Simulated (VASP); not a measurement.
# Lu4AlSi4 (a cell with a defect) in VASP: a series of runs

One crystal, Lu4AlSi4 (a cell with a defect), is run at these levels: PBE; tasks: single point.

Everything below comes from runs of VASP 6.6.1. Logs are shortened: lines on timing, memory, paths and dates and some standing lists are left out, and cuts for length are marked.

### 1 Starting point

The cell holds a defect, 9 atoms: a = 8.020 Å, b = 5.464 Å, c = 5.464 Å, α = 78.96°, β = 111.53°, γ = 68.47°.

### 2 Single point, PBE

Contents of INCAR:

```
SYSTEM = Lu4AlSi4
PREC = Accurate
ENCUT = 520
EDIFF = 1E-6
ISMEAR = 0
SIGMA = 0.1
LREAL = .False.
LASPH = .True.
NELM = 60
ALGO = Fast
ISIF = 2
LWAVE = .False.
LCHARG = .False.
GGA = PE
NBANDS = 70
```

Contents of KPOINTS:

```
Automatic mesh
0
Gamma
  2 3 3
  0 0 0
```

Contents of POSCAR:

```
Lu4AlSi4
1.0
    0.0000000000      0.0000000000      8.0196880000
    4.2173020000     -2.8372580000      2.0049220000
    4.2173020000      2.8372580000     -2.0049220000
Lu Si Al
4 4 1
Direct
    0.2574594142      0.6970536356      0.7249111656
    0.2574668731      0.2761245090      0.3042802142
    0.7438953256      0.7233454690      0.6986878594
    0.7439114971      0.3025942934      0.2777928830
    0.3774296911      0.7142813426      0.2868165157
    0.0943011776      0.2820717989      0.7193122613
    0.9070740741      0.7175249249      0.2837709272
    0.6239136019      0.2852212276      0.7158965486
    0.5006405308     -0.0002434335      0.0013306215
```

Potentials or basis: VASP PAW PBE potentials, release 64 (Lu, Si, Al).

Launch:

```console
> cat potpaw_PBE.64/Lu/POTCAR potpaw_PBE.64/Si/POTCAR potpaw_PBE.64/Al/POTCAR > POTCAR
> mpirun -np 1 vasp_std > vasp.out
```

OUTCAR:

```text
SYSTEM = Lu4AlSi4
   PREC = Accurate
   ENCUT = 520
   EDIFF = 1E-6
   ISMEAR = 0
   LREAL = .False.
   LASPH = .True.
   NELM = 60
   ISIF = 2
   GGA = PE

 ion  position               nearest neighbor table
   1  0.257  0.697  0.725-   5 2.89   5 2.89   7 2.90   6 2.97   8 3.00   6 3.00   9 3.16   9 3.28
                             4 3.42   2 3.54   2 3.54   2 3.55   4 3.66
   2  0.257  0.276  0.304-   5 2.89   5 2.89   7 2.90   6 2.96   8 3.00   6 3.01   9 3.16   9 3.28
                             3 3.42   1 3.54   1 3.54   1 3.55   3 3.66
   3  0.744  0.723  0.699-   8 2.89   8 2.89   6 2.90   7 2.97   5 3.00   7 3.00   9 3.16   9 3.28
                             2 3.42   4 3.54   4 3.54   4 3.55   2 3.66
   4  0.744  0.303  0.278-   8 2.89   8 2.89   6 2.90   7 2.97   5 3.00   7 3.00   9 3.16   9 3.28
                             1 3.42   3 3.54   3 3.54   3 3.55   1 3.66
   5  0.377  0.714  0.287-   8 2.45   9 2.68   1 2.89   2 2.89   1 2.89   2 2.89   4 3.00   3 3.00
[... 5 lines left out ...]
   8  0.624  0.285  0.716-   5 2.45   9 2.68   4 2.89   3 2.89   3 2.89   4 2.89   2 3.00   1 3.00

   9  0.501  1.000  0.001-   6 2.66   7 2.66   5 2.68   8 2.68   1 3.16   3 3.16   2 3.16   4 3.16
                             2 3.28   4 3.28   1 3.28   3 3.28

  LATTYP: Found a base centered monoclinic cell.
 ALAT       =     6.9483077608
 B/A-ratio  =     1.2139076579
 C/A-ratio  =     1.0000000000
 COS(beta)  =    -0.3339192892

  Lattice vectors:

 A1 = (  -4.2173020000,  -2.8372580000,   2.0049220000)
 A2 = (   4.2173020000,  -2.8372580000,   2.0049220000)
 A3 = (   0.0000000000,   5.6745160000,   4.0098440000)

Analysis of symmetry for initial positions (statically):
=====================================================================
 Subroutine PRICEL returns:
 Original cell was already a primitive cell.

 Routine SETGRP: Setting up the symmetry group for a
 base centered monoclinic supercell.

 Subroutine GETGRP returns: Found  1 space group operations
 (whereof  1 operations were pure point group operations)
 out of a pool of  4 trial point group operations.

The static configuration has the point symmetry C_1 .

Analysis of symmetry for dynamics (positions and initial velocities):
=====================================================================
 Subroutine PRICEL returns:
 Original cell was already a primitive cell.

 Routine SETGRP: Setting up the symmetry group for a
 base centered monoclinic supercell.

 Subroutine GETGRP returns: Found  1 space group operations
 (whereof  1 operations were pure point group operations)
 out of a pool of  4 trial point group operations.

[... 111 lines left out ...]
   NUPDOWN=      -1.0000    fix difference up-down
   EMIN   =  10.00;   EMAX   =-10.00  energy-range for DOS
   EFERMI =   0.00;   METHOD = LEGACY
   ISMEAR =     0;   SIGMA  =   0.10  broadening in eV -4-tet -1-fermi 0-gaus
   EFERMI_NEDOS =   21; number of points for ismear=-14 and -15
   IALGO  =     68    algorithm
   IMIX   =      4    mixing-type and parameters
     AMIX     =   0.40;   BMIX     =  1.00
     AMIX_MAG =   1.60;   BMIX_MAG =  1.00
  volume/ion in A,a.u.               =      21.32       143.90
  Fermi-wavevector in a.u.,A,eV,Ry     =   1.395994  2.638046 26.515015  1.948799
  Thomas-Fermi vector in A             =   2.519391
   LORBIT       =      0    0 simple, 1 ext, 2 COOP (PROOUT), +10 PAW based schemes
   GGA     = PE    functional components
   LHFCALC =     F    Hartree Fock is set to
   AEXX    =    0.0000 exact exchange contribution
   IVDW    =     0    specifies the selected vdW correction
   LEPSILON=     F    determine dielectric tensor
   LRPA    =     F    only Hartree local field effects (RPA)
 non-spin polarized calculation
 RMM-DIIS sequential band-by-band and
 Gauss-broadening in eV      SIGMA  =   0.10
  energy-cutoff  :      520.00
  volume of cell :      191.92
 maximum number of plane-waves:      5177
 NGX is ok and might be reduce to    60
   NGX = 29   NGY = 21   NGZ = 21

 number of electron     119.0000009 magnetization

 Free energy of the ion-electron system (eV)
  ---------------------------------------------------
  ext. energy  EPLUGINS =         0.00000000
  ---------------------------------------------------
  free energy    TOTEN  =       -48.46408110 eV

  energy without entropy =      -48.40956695  energy(sigma->0) =      -48.43682402

 E-fermi :   4.4847     XC(G=0): -10.6810

 val. band max:        4.4824461978   @ k =   0.5000  -0.3333   0.3333
 cond. band min:       4.4956032958   @ k =   0.0000   0.0000   0.0000
 fundamental gap:      0.0131570979
 Fermi energy:         4.4846919856

 k-point     1 :       0.0000    0.0000    0.0000
  band No.  band energies     occupation
      1     -51.2975      2.00000
      2     -51.2884      2.00000
      3     -51.2855      2.00000
      4     -51.2788      2.00000
      5     -22.1307      2.00000
      6     -22.1019      2.00000
[... 719 lines left out ...]
     69       8.0757      0.00000
     70       8.2009      0.00000

------------------------ aborting loop because EDIFF is reached ----------------------------------------

  FORCE on cell =-STRESS in cart. coord.  units (eV):
  Direction    XX          YY          ZZ          XY          YZ          ZX
  --------------------------------------------------------------------------------------
  -------------------------------------------------------------------------------------
  Total       -1.9919881      0.8720364     -1.0910775     -0.0005769      0.0962651     -0.0004629
  in kB      -16.6293904      7.2798794     -9.1084645     -0.0048160      0.8036343     -0.0038645
  external PRESSURE =      -6.1526585 kB  Pullay stress =       0.0000000 kB

 VOLUME and BASIS-vectors are now :
 -----------------------------------------------------------------------------
  energy-cutoff  :      520.00
  volume of cell :      191.92
      direct lattice vectors                 reciprocal lattice vectors
     0.000000000  0.000000000  8.019688000     0.000000000  0.088113242  0.124693130
     4.217302000 -2.837258000  2.004922000     0.118559212 -0.176226483  0.000000000
     4.217302000  2.837258000 -2.004922000     0.118559212  0.176226483  0.000000000

 POSITION                                       TOTAL-FORCE (eV/Angst)
 -----------------------------------------------------------------------------------
      5.99686      0.07904      2.00889         0.008231      0.000036     -0.004746
      2.44774      0.07988      2.00835        -0.006571     -0.004713     -0.003487
      5.99714     -0.06996      6.01524         0.006623      0.001640      0.004069
      2.44767     -0.07037      6.01566        -0.007064      0.003527      0.003407
      4.22193     -1.21283      3.88390         0.001018     -0.001277      0.004675
      4.22314      1.24056     -0.12037        -0.003120     -0.003650      0.001067
      4.22277     -1.23067      8.14409        -0.001187      0.001794     -0.001657
      4.22202      1.22194      4.14012         0.001231      0.001570     -0.004722
      4.22189     -2.83279      6.01675         0.000838      0.001073      0.001394
 -----------------------------------------------------------------------------------
    total drift:                                0.000649     -0.000533     -0.000208

  FREE ENERGIE OF THE ION-ELECTRON SYSTEM (eV)
  ---------------------------------------------------
  free  energy   TOTEN  =       -48.4640810952 eV

  energy  without entropy=      -48.4095669537  energy(sigma->0) =      -48.43682402
```

OSZICAR:

```text
N       E                     dE             d eps       ncg     rms          rms(c)
DAV:   1     0.146736819598E+04    0.14674E+04   -0.36462E+04  2066   0.510E+03
DAV:   2     0.226818338954E+03   -0.12405E+04   -0.11782E+04  1888   0.119E+03
DAV:   3    -0.137126345413E+02   -0.24053E+03   -0.23324E+03  1488   0.288E+02
[... 42 lines left out ...]
RMM:  46    -0.484640770808E+02   -0.10922E-05   -0.11004E-05  1391   0.899E-03    0.152E-02
RMM:  47    -0.484640781012E+02   -0.10204E-05   -0.89759E-06  1324   0.857E-03    0.159E-02
RMM:  48    -0.484640792756E+02   -0.11744E-05   -0.94126E-06  1519   0.888E-03    0.171E-02
RMM:  49    -0.484640804114E+02   -0.11358E-05   -0.69361E-06  1340   0.804E-03    0.187E-02
RMM:  50    -0.484640810952E+02   -0.68381E-06   -0.57838E-06  1272   0.738E-03
   1 F= -.48464081E+02 E0= -.48436824E+02  d E =-.545141E-01
```

It took 6.1 min on 1 thread of Intel Xeon 6975P-C (Granite Rapids), shared host; peak memory 0.38 GiB.

What came out:

- Free energy: -48.4641 eV
- Pressure: -0.6 GPa
- Largest force: 0.010 eV/Å
- Band gap on the k mesh: none (metal or under the smearing width)

Forces on the atoms (eV/Å):
```
Lu   0.008  0.000 -0.005
Lu  -0.007 -0.005 -0.003
Lu   0.007  0.002  0.004
Lu  -0.007  0.004  0.003
Si   0.001 -0.001  0.005
Si  -0.003 -0.004  0.001
Si  -0.001  0.002 -0.002
Si   0.001  0.002 -0.005
Al   0.001  0.001  0.001
```

Stress tensor (GPa, compression positive):
```
-1.66  0.00  0.00
 0.00  0.73  0.08
 0.00  0.08 -0.91
```

Caveat: the k mesh is coarse (spacing up to 0.48 Å⁻¹), so the values aren't converged. The run has no spin-orbit coupling, so splittings on Lu are missing.

### 3 Single point, PBE

Contents of INCAR:

```
PREC = Accurate
ENCUT = 520
EDIFF = 1E-6
ISMEAR = 0
SIGMA = 0.1
LREAL = F
LASPH = T
NELM = 100
ALGO = Fast
ISIF = 2
LWAVE = F
LCHARG = T
GGA = PE
LELF = T
LVHAR = T
NBANDS = 70
```

Contents of KPOINTS:

```
Automatic mesh
0
Gamma
  2 3 3
```

Contents of POSCAR:

```
Lu4AlSi4
1.0
    0.0000000000      0.0000000000      8.0196880000
    4.2173020000     -2.8372580000      2.0049220000
    4.2173020000      2.8372580000     -2.0049220000
Lu Si Al
4 4 1
Direct
    0.2520330034      0.6828098109      0.7106927175
    0.2513332433      0.2907692192      0.3176247255
    0.7446385619      0.7169340261      0.7005572990
    0.7448872652      0.3007493094      0.2837952643
    0.4202179299      0.6480705577      0.3525027947
    0.0590158710      0.3523942153      0.6490161651
    0.8712376476      0.7693205982      0.2318344056
    0.6529876742      0.2327201991      0.7681801396
    0.3852461528      0.0034355432     -0.0023841602
```

Potentials or basis: VASP PAW PBE potentials, release 64 (Lu, Si, Al).

Launch:

```console
> cat potpaw_PBE.64/Lu/POTCAR potpaw_PBE.64/Si/POTCAR potpaw_PBE.64/Al/POTCAR > POTCAR
> mpirun -np 1 vasp_std > vasp.out
```

Run time: 6.1 min. Hardware: 1 thread of Intel Xeon 6975P-C (Granite Rapids), shared host; peak memory 0.39 GiB.

The run converged. Its results:

- Free energy: -46.1485 eV
- Pressure: 7.5 GPa
- Largest force: 3.459 eV/Å
- Band gap on the k mesh: none (metal or under the smearing width)

Forces in eV/Å, atoms in the order of the input:
```
Lu   0.357  0.253 -0.553
Lu  -0.361  0.267 -0.546
Lu   0.008 -0.199 -0.434
Lu  -0.006 -0.177 -0.439
Si   0.001 -0.657 -0.818
Si  -0.001  0.628 -0.551
Si   0.001  0.277 -0.079
Si  -0.001 -0.331 -0.038
Al   0.001 -0.060  3.459
```

Stress tensor (GPa, compression positive):
```
8.18 0.00 0.00
0.00 9.28 0.11
0.00 0.11 5.00
```

Levels at points of the mesh, in eV from the Fermi level:
| k point | band 58 | band 59 | band 60 | band 61 | band 62 | band 63 |
| --- | --- | --- | --- | --- | --- | --- |
| (0.00, 0.00, 0.00) | -0.70 | -0.51 | -0.31 | 0.15 | 0.95 | 1.67 |
| (0.50, 0.00, 0.00) | -1.02 | -0.36 | -0.33 | 0.01 | 0.98 | 2.13 |

Caveat: the k mesh is coarse (spacing up to 0.48 Å⁻¹), so the values aren't converged. The run has no spin-orbit coupling, so splittings on Lu are missing.

### 4 Single point, PBE

Contents of INCAR:

```
PREC     = Accurate       # precision mode
ENCUT    = 520            # plane-wave cutoff, eV
EDIFF    = 1E-6           # SCF threshold, eV
ISMEAR   = 0              # smearing method
SIGMA    = 0.1            # smearing width, eV
LREAL    = F              # projectors in reciprocal space
LASPH    = T              # aspherical terms in the spheres
NELM     = 60             # most SCF steps
ALGO     = Fast           # electronic algorithm
ISIF     = 2              # what is computed and relaxed
LWAVE    = F              # write WAVECAR
LCHARG   = T              # write CHGCAR
GGA      = PE             # functional
LELF     = T              # ELF
LVHAR    = T            
NBANDS   = 70             # bands
```

Contents of KPOINTS:

```
regular mesh
0
Gamma
  2 3 3
```

Contents of POSCAR:

```
Lu4AlSi4
1.0
    0.0000000000      0.0000000000      8.0196880000
    4.2173020000     -2.8372580000      2.0049220000
    4.2173020000      2.8372580000     -2.0049220000
Lu Si Al
4 4 1
Direct
    0.2503390005      0.7082828318      0.6849500929
    0.2496422147      0.3162147957      0.2918680497
    0.7566682704      0.6984531330      0.7186187295
    0.7569160442      0.2822720086      0.3018680411
    0.4424773878      0.6469049311      0.3533172489
    0.0812697909      0.3512277556      0.6498290812
    0.8486297118      0.7665329454      0.2341848121
    0.6304457157      0.2299185634      0.7705440546
    0.1162196655     -0.0041438253      0.0046801872
```

Launch:

```console
> cat potpaw_PBE.64/Lu/POTCAR potpaw_PBE.64/Si/POTCAR potpaw_PBE.64/Al/POTCAR > POTCAR
> mpirun -np 1 vasp_std > vasp.out
```

Wall time 6 min (1 thread of Intel Xeon 6975P-C (Granite Rapids), shared host); peak memory 0.38 GiB.

The run converged. Its results:

| Item | Value |
| --- | --- |
| Free energy | -46.1493 eV |
| Pressure | 3.9 GPa |
| Largest force | 3.460 eV/Å |
| Band gap on the k mesh | none (metal or under the smearing width) |

Forces in eV/Å, atoms in the order of the input:
```
Lu   0.360 -0.269  0.547
Lu  -0.358 -0.256  0.554
Lu   0.004  0.177  0.440
Lu  -0.007  0.199  0.434
Si   0.001 -0.625  0.551
Si  -0.001  0.660  0.818
Si   0.001  0.330  0.036
Si  -0.001 -0.276  0.079
Al   0.000  0.061 -3.460
```

Stress tensor (GPa, compression positive):
```
4.64 0.00 0.00
0.00 5.70 0.11
0.00 0.11 1.46
```

Levels at points of the mesh, in eV from the Fermi level:
| k point | band 57 | band 58 | band 59 | band 60 | band 61 | band 62 | band 63 | band 64 |
| --- | --- | --- | --- | --- | --- | --- | --- | --- |
| (0.00, 0.00, 0.00) | -0.97 | -0.70 | -0.51 | -0.31 | 0.15 | 0.95 | 1.67 | 2.06 |
| (0.50, 0.00, 0.00) | -1.56 | -1.02 | -0.36 | -0.33 | 0.01 | 0.98 | 2.14 | 2.28 |

Caveat: the k mesh is coarse (spacing up to 0.48 Å⁻¹), so the values aren't converged.

### 5 Single point, PBE

Contents of INCAR:

```
SYSTEM = Lu4AlSi4
  PREC = Accurate
  ENCUT = 520
  EDIFF = 1E-6
  ISMEAR = 0
  SIGMA = 0.1
  LREAL = .False.
  LASPH = .True.
  NELM = 60
  ALGO = Fast
  ISIF = 2
  LWAVE = .False.
  LCHARG = .True.
  GGA = PE
  LELF = .True.
  LVHAR = .True.
  NBANDS = 70
```

Contents of KPOINTS:

```
regular mesh
0
Gamma
  2 3 3
  0 0 0
```

Contents of POSCAR:

```
Lu4AlSi4
1.0
    0.0000000000      0.0000000000      8.0196880000
    4.2173020000     -2.8372580000      2.0049220000
    4.2173020000      2.8372580000     -2.0049220000
Lu Si Al
4 4 1
Direct
    0.2441448120      0.7230665077      0.6983718906
    0.2441331893      0.3020689530      0.2773313366
    0.7576444609      0.6968201559      0.7246308097
    0.7576426770      0.2757811578      0.3035861723
    0.4073756377      0.7170380948      0.2833820790
    0.1241530070      0.2849293959      0.7155014482
    0.8776947343      0.7138786967      0.2865393430
    0.5944243432      0.2818830615      0.7185423290
    0.0009001919     -0.0005733487      0.0009954195
```

Launch:

```console
> cat potpaw_PBE.64/Lu/POTCAR potpaw_PBE.64/Si/POTCAR potpaw_PBE.64/Al/POTCAR > POTCAR
> mpirun -np 1 vasp_std > vasp.out
```

Run time: 6.7 min. Hardware: 1 thread of Intel Xeon 6975P-C (Granite Rapids), shared host; peak memory 0.39 GiB.

The run converged. Its results:

```yaml
Free_energy: -48.4641 eV
Pressure: -1.3 GPa
Largest_force: 0.005 eV/Å
Band_gap_on_the_k_mesh: none (metal or under the smearing width)
```

Forces in eV/Å, atoms in the order of the input:
```
Lu   0.003  0.001  0.003
Lu  -0.002  0.002  0.003
Lu   0.003 -0.001 -0.003
Lu  -0.002 -0.001 -0.003
Si   0.000 -0.001 -0.003
Si  -0.001 -0.001 -0.005
Si   0.000  0.000  0.005
Si   0.000  0.001  0.003
Al   0.000  0.000  0.000
```

Stress tensor (GPa, compression positive):
```
-2.36  0.00  0.00
 0.00  0.06  0.08
 0.00  0.08 -1.63
```

Levels at points of the mesh, in eV from the Fermi level:
```tsv
k point	band 55	band 56	band 57	band 58	band 59	band 60	band 61	band 62	band 63	band 64
(0.00, 0.00, 0.00)	-1.94	-1.16	-0.99	-0.59	-0.54	-0.15	0.01	1.02	1.96	2.20
(0.50, 0.00, 0.00)	-1.70	-1.60	-1.33	-1.25	-0.74	-0.28	-0.03	1.08	2.38	2.46
```

Caveat: the k mesh is coarse (spacing up to 0.48 Å⁻¹), so the values aren't converged.
